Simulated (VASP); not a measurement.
# Zr3Cu (Pm-3m) in VASP: further runs

The runs below take Zr3Cu through single point, relaxation of volume and atoms at fixed shape, with r2SCAN+D3(BJ).

All numbers are computed with VASP 6.6.1; they aren't measurements. Logs are shortened: lines on timing, memory, paths and dates and some standing lists are left out, and cuts for length are marked.

## (1) The cell of the first run

It takes space group Pm-3m (No. 221, cubic). The conventional cell has a = 4.283 Å, b = 4.283 Å, c = 4.283 Å, α = 90.00°, β = 90.00°, γ = 90.00°. Zr (site symmetry 4/mmm) has 8 Zr at 3.03 Å and 4 Cu at 3.03 Å within 4.0 Å. Within 4.0 Å of Cu (site symmetry m-3m) lie 12 Zr at 3.03 Å.

## (2) Single point, r2SCAN+D3(BJ)

POSCAR

```
Zr3Cu
1.0
    4.2834536014      0.0000000000      0.0000000000
    0.0000000000      4.2834536014      0.0000000000
    0.0000000000      0.0000000000      4.2834536014
Zr Cu
3 1
Direct
    0.5000000000      0.5000000000      0.0000000000
    0.5000000000      0.0000000000      0.5000000000
    0.0000000000      0.5000000000      0.5000000000
    0.0000000000      0.0000000000      0.0000000000
```

INCAR.step1

```
SYSTEM = Zr3Cu
PREC = Accurate ; ENCUT = 520
ISMEAR = -1 ; SIGMA = 0.1
LREAL = .FALSE. ; LASPH = .TRUE.
NELM = 100 ; NBANDS = 32
GGA = PE ; ALGO = Normal
EDIFF = 1E-4 ; LWAVE = .TRUE.
LCHARG = .FALSE.
```

INCAR.step2

```
SYSTEM = Zr3Cu
PREC = Accurate ; ENCUT = 520
EDIFF = 1E-7 ; ISMEAR = -1
SIGMA = 0.1 ; LREAL = .FALSE.
LASPH = .TRUE. ; NELM = 100
ALGO = Normal ; ISIF = 2
LWAVE = .FALSE. ; LCHARG = .TRUE.
METAGGA = R2SCAN ; LMIXTAU = .TRUE.
IVDW = 12 ; VDW_S6 = 1.0
VDW_S8 = 0.78981345 ; VDW_A1 = 0.49484001
VDW_A2 = 5.73083694 ; LELF = .TRUE.
LVHAR = .TRUE. ; NBANDS = 32
ISTART = 1
```

KPOINTS

```
Automatic mesh
0
G
  4 4 4
  0 0 0
```

Potentials or basis: VASP PAW PBE potentials, release 64 (Zr_sv, Cu).

On the command line:

```bash
$ cat potpaw_PBE.64/Zr_sv/POTCAR potpaw_PBE.64/Cu/POTCAR > POTCAR
$ cp INCAR.step1 INCAR
$ mpirun -np 1 vasp_std > vasp.out
$ cp INCAR.step2 INCAR
$ mpirun -np 1 vasp_std > vasp.out
```

OUTCAR:

```text
SYSTEM = Zr3Cu
   PREC = Accurate
   ENCUT = 520
   EDIFF = 1E-7
   ISMEAR = -1
   LREAL = .FALSE.
   LASPH = .TRUE.
   NELM = 100
   ISIF = 2
   METAGGA = R2SCAN
   IVDW = 12
   ISTART = 1
 IVDW          = 12

 ion  position               nearest neighbor table
   1  0.500  0.500  0.000-   2 3.03   3 3.03   4 3.03   2 3.03   3 3.03   2 3.03   4 3.03   2 3.03
                             3 3.03   4 3.03   3 3.03   4 3.03
   2  0.500  0.000  0.500-   1 3.03   3 3.03   4 3.03   1 3.03   4 3.03   1 3.03   3 3.03   1 3.03
                             3 3.03   4 3.03   4 3.03   3 3.03
   3  0.000  0.500  0.500-   1 3.03   2 3.03   4 3.03   1 3.03   4 3.03   2 3.03   4 3.03   4 3.03
                             1 3.03   2 3.03   1 3.03   2 3.03
   4  0.000  0.000  0.000-   1 3.03   2 3.03   3 3.03   2 3.03   3 3.03   1 3.03   3 3.03   3 3.03
                             1 3.03   2 3.03   2 3.03   1 3.03

  LATTYP: Found a simple cubic cell.
 ALAT       =     4.2834536014

  Lattice vectors:

 A1 = (   4.2834536014,   0.0000000000,   0.0000000000)
 A2 = (   0.0000000000,   4.2834536014,   0.0000000000)
 A3 = (   0.0000000000,   0.0000000000,   4.2834536014)

Analysis of symmetry for initial positions (statically):
=====================================================================
 Subroutine PRICEL returns:
 Original cell was already a primitive cell.

 Routine SETGRP: Setting up the symmetry group for a
 simple cubic supercell.

 Subroutine GETGRP returns: Found 48 space group operations
 (whereof 48 operations were pure point group operations)
 out of a pool of 48 trial point group operations.

The static configuration has the point symmetry O_h .

Analysis of symmetry for dynamics (positions and initial velocities):
=====================================================================
 Subroutine PRICEL returns:
 Original cell was already a primitive cell.

 Routine SETGRP: Setting up the symmetry group for a
 simple cubic supercell.

 Subroutine GETGRP returns: Found 48 space group operations
 (whereof 48 operations were pure point group operations)
 out of a pool of 48 trial point group operations.

The dynamic configuration has the point symmetry O_h .

 Subroutine INISYM returns: Found 48 space group operations
 (whereof 48 operations are pure point group operations),
 and found     1 'primitive' translations

----------------------------------------------------------------------------------------

[... 81 lines left out ...]
   EDIFF  = 0.1E-06   stopping-criterion for ELM
   LREAL  =      F    real-space projection
   EDIFFG = 0.1E-05   stopping-criterion for IOM
   NSW    =      0    number of steps for IOM
   IBRION =     -1    ionic relax: 0-MD 1-quasi-New 2-CG
   NFREE  =      0    steps in history (QN), initial steepest desc. (CG)
   ISIF   =      2    stress and relaxation
   ISYM   =      2    0-nonsym 1-usesym 2-fastsym
   POTIM  = 0.5000    time-step for ionic-motion
   TEBEG  =    0.0;   TEEND  =   0.0 temperature during run
   PSTRESS=    0.0 pullay stress
   NELECT =      47.0000    total number of electrons
   NUPDOWN=      -1.0000    fix difference up-down
   EMIN   =  10.00;   EMAX   =-10.00  energy-range for DOS
   EFERMI =   0.00;   METHOD = LEGACY
   ISMEAR =    -1;   SIGMA  =   0.10  broadening in eV -4-tet -1-fermi 0-gaus
   EFERMI_NEDOS =   21; number of points for ismear=-14 and -15
   IALGO  =     38    algorithm
   IMIX   =      4    mixing-type and parameters
     AMIX     =   0.40;   BMIX     =  1.00
     AMIX_MAG =   1.60;   BMIX_MAG =  1.00
  volume/ion in A,a.u.               =      19.65       132.59
  Fermi-wavevector in a.u.,A,eV,Ry     =   1.379262  2.606427 25.883223  1.902363
  Thomas-Fermi vector in A             =   2.504248
   LORBIT       =      0    0 simple, 1 ext, 2 COOP (PROOUT), +10 PAW based schemes
   METAGGA = R2SCAN    functional components
   LHFCALC =     F    Hartree Fock is set to
   AEXX    =    0.0000 exact exchange contribution
   IVDW    =    12    specifies the selected vdW correction
   LEPSILON=     F    determine dielectric tensor
   LRPA    =     F    only Hartree local field effects (RPA)
 non-spin polarized calculation
  energy-cutoff  :      520.00
  volume of cell :       78.59
 maximum number of plane-waves:      2176
 NGX is ok and might be reduce to    32
   NGX = 15   NGY = 15   NGZ = 15

 number of electron      47.0000014 magnetization

 Free energy of the ion-electron system (eV)
  ---------------------------------------------------
  ext. energy  EPLUGINS =         0.00000000
  ---------------------------------------------------
  free energy    TOTEN  =       -78.81629198 eV

  energy without entropy =      -78.62703227  energy(sigma->0) =      -78.72166213

 E-fermi :   8.9036     XC(G=0): -12.4385

 val. band max:        8.8878656941   @ k =   0.2500   0.0000   0.0000
 cond. band min:       9.0373040643   @ k =   0.2500   0.2500   0.2500
 fundamental gap:      0.1494383702
 Fermi energy:         8.9035594526

 k-point     1 :       0.0000    0.0000    0.0000
  band No.  band energies     occupation
      1     -41.3065      2.00000
      2     -41.0141      2.00000
      3     -41.0141      2.00000
      4     -19.1114      2.00000
      5     -19.1114      2.00000
      6     -19.1114      2.00000
[... 339 lines left out ...]
     31      12.0989      0.00000
     32      13.2319      0.00000

------------------------ aborting loop because EDIFF is reached ----------------------------------------

 Edisp (eV)   -1.04401

 E8    (eV) :    -0.4216

  FORCE on cell =-STRESS in cart. coord.  units (eV):
  Direction    XX          YY          ZZ          XY          YZ          ZX
  --------------------------------------------------------------------------------------
  -------------------------------------------------------------------------------------
  Total       0.05892     0.05892     0.05892     0.00000     0.00000    -0.00000
  in kB       1.20115     1.20115     1.20115     0.00000     0.00000    -0.00000
  external pressure =        1.20 kB  Pullay stress =        0.00 kB

 VOLUME and BASIS-vectors are now :
 -----------------------------------------------------------------------------
  energy-cutoff  :      520.00
  volume of cell :       78.59
      direct lattice vectors                 reciprocal lattice vectors
     4.283453601  0.000000000  0.000000000     0.233456480  0.000000000  0.000000000
     0.000000000  4.283453601  0.000000000     0.000000000  0.233456480  0.000000000
     0.000000000  0.000000000  4.283453601     0.000000000  0.000000000  0.233456480

 POSITION                                       TOTAL-FORCE (eV/Angst)
 -----------------------------------------------------------------------------------
      2.14173      2.14173      0.00000         0.000000      0.000000      0.000000
      2.14173      0.00000      2.14173         0.000000      0.000000      0.000000
      0.00000      2.14173      2.14173         0.000000      0.000000      0.000000
      0.00000      0.00000      0.00000         0.000000      0.000000      0.000000
 -----------------------------------------------------------------------------------
    total drift:                                0.000000     -0.000000     -0.000000

  FREE ENERGIE OF THE ION-ELECTRON SYSTEM (eV)
  ---------------------------------------------------
  free  energy   TOTEN  =       -79.8602985464 eV

  energy  without entropy=      -79.6710388432  energy(sigma->0) =      -79.76566869
```

Run time: 76 s. Hardware: 1 thread of AMD EPYC 9R45 (Zen 5), shared host; peak memory 0.17 GiB.

Results:

```yaml
Free_energy: -79.8603 eV
Pressure: 0.1 GPa
Band_gap_on_the_k_mesh: zero (an odd number of electrons rules out a gap without spin polarisation)
Dispersion_energy_per_atom: -0.261 eV
```

Levels at points of the mesh, in eV from the Fermi level:
| k point | band 20 | band 21 | band 22 | band 23 | band 24 | band 25 | band 26 | band 27 | band 28 | band 29 |
| --- | --- | --- | --- | --- | --- | --- | --- | --- | --- | --- |
| (0.00, 0.00, 0.00) | -1.05 | -1.05 | -1.05 | -0.45 | -0.45 | 2.89 | 2.89 | 2.89 | 3.48 | 3.48 |
| (0.50, 0.00, 0.00) | -2.35 | -1.13 | -0.82 | -0.82 | 0.87 | 1.17 | 1.17 | 1.80 | 2.25 | 2.51 |
| (0.50, 0.50, 0.00) | -2.23 | -1.19 | -0.95 | -0.25 | -0.21 | -0.21 | 1.37 | 1.37 | 2.65 | 2.65 |
| (0.50, 0.50, 0.50) | -1.48 | -1.48 | 0.69 | 0.69 | 0.69 | 1.16 | 1.16 | 1.16 | 2.00 | 3.20 |

Caveat: the k points lie up to 0.37 Å⁻¹ apart, too coarse for converged energies and pressures of a metal; the PAW data sets were made with another functional, which shifts forces and pressure a little.

## (3) Relaxation of volume and atoms at fixed shape, r2SCAN+D3(BJ)

This run uses another cell than the first one, of 20.04 Å³/atom.

POSCAR

```
Zr3Cu
1.0
    4.3115170000      0.0000000000      0.0000000000
    0.0000000000      4.3115170000      0.0000000000
    0.0000000000      0.0000000000      4.3115170000
Zr Cu
3 1
Direct
    0.5000000000      0.5000000000      0.0000000000
    0.5000000000      0.0000000000      0.5000000000
    0.0000000000      0.5000000000      0.5000000000
    0.0000000000      0.0000000000      0.0000000000
```

INCAR.step1

```
SYSTEM = Zr3Cu
PREC = Accurate
ENCUT = 600
ISMEAR = -1
SIGMA = 0.1
LREAL = .FALSE.
LASPH = .TRUE.
NELM = 80
GGA = PE
ALGO = Normal
EDIFF = 1E-4
LWAVE = .TRUE.
LCHARG = .FALSE.
```

INCAR.step2

```
SYSTEM = Zr3Cu
PREC = Accurate
ENCUT = 600
EDIFF = 1E-6
ISMEAR = -1
SIGMA = 0.1
LREAL = .FALSE.
LASPH = .TRUE.
NELM = 80
ALGO = Normal
ISIF = 8
LWAVE = .FALSE.
LCHARG = .FALSE.
METAGGA = R2SCAN
LMIXTAU = .TRUE.
IVDW = 12
VDW_S6 = 1.0
VDW_S8 = 0.78981345
VDW_A1 = 0.49484001
VDW_A2 = 5.73083694
IBRION = 2
NSW = 80
EDIFFG = -0.02
ISTART = 1
```

KPOINTS is that of step 2.

Potentials or basis: VASP PAW PBE potentials, release 64 (Zr_sv, Cu).

On the command line:

```bash
$ cat potpaw_PBE.64/Zr_sv/POTCAR potpaw_PBE.64/Cu/POTCAR > POTCAR
$ cp INCAR.step1 INCAR
$ mpirun -np 1 vasp_std > vasp.out
$ cp INCAR.step2 INCAR
$ mpirun -np 1 vasp_std > vasp.out
```

Wall time 4 min (1 thread of AMD EPYC 9R45 (Zen 5), shared host); peak memory 0.22 GiB.

Results (log left out):

* Free energy: -79.8554 eV
* Relaxed volume: 19.68 Å³/atom
* Relaxed cell: a = 4.286 Å, b = 4.286 Å, c = 4.286 Å, α = 90.00°, β = 90.00°, γ = 90.00°
* Space group after relaxing (to 0.1 Å): Pm-3m (No. 221)
* Energy gained by relaxing: 2.1 meV/atom
* Ionic steps: 3
* Pressure after relaxing: 0.0 GPa
* Band gap on the k mesh: zero (an odd number of electrons rules out a gap without spin polarisation)
* Dispersion energy per atom: -0.261 eV

The path:
| step | energy change (eV) | largest force (eV/Å) | pressure (GPa) | volume (Å³) |
| --- | --- | --- | --- | --- |
| 1 | 0.0000 | 0.0000 | -1.85 | 80.15 |
| 2 | -0.0023 | 0.0000 | 1.60 | 77.50 |
| 3 | -0.0083 | 0.0000 | 0.00 | 78.71 |

Final structure:
```cif
data_structure
_symmetry_space_group_name_H-M 'P 1'
_symmetry_Int_Tables_number 1
_cell_length_a 4.2856
_cell_length_b 4.2856
_cell_length_c 4.2856
_cell_angle_alpha 90.000
_cell_angle_beta 90.000
_cell_angle_gamma 90.000
_cell_volume 78.71
loop_
_atom_site_label
_atom_site_type_symbol
_atom_site_fract_x
_atom_site_fract_y
_atom_site_fract_z
_atom_site_occupancy
Zr1 Zr 0.50000 0.50000 0.00000 1
Zr2 Zr 0.50000 0.00000 0.50000 1
Zr3 Zr 0.00000 0.50000 0.50000 1
Cu1 Cu 0.00000 0.00000 0.00000 1
```

Levels at points of the mesh, in eV from the Fermi level:
| k point | band 22 | band 23 | band 24 | band 25 | band 26 | band 27 |
| --- | --- | --- | --- | --- | --- | --- |
| (0.00, 0.00, 0.00) | -1.05 | -0.45 | -0.45 | 2.89 | 2.89 | 2.89 |
| (0.50, 0.00, 0.00) | -0.82 | -0.82 | 0.87 | 1.17 | 1.17 | 1.80 |
| (0.50, 0.50, 0.00) | -0.95 | -0.25 | -0.21 | -0.21 | 1.37 | 1.37 |
| (0.50, 0.50, 0.50) | 0.69 | 0.69 | 0.69 | 1.16 | 1.16 | 1.16 |

Caveat: the k points lie up to 0.37 Å⁻¹ apart in the final cell, too coarse for converged energies and pressures of a metal; the PAW data sets were made with another functional, which shifts forces and pressure a little.

The gap in the log of VASP goes by the Fermi energy; the results here count the filled bands.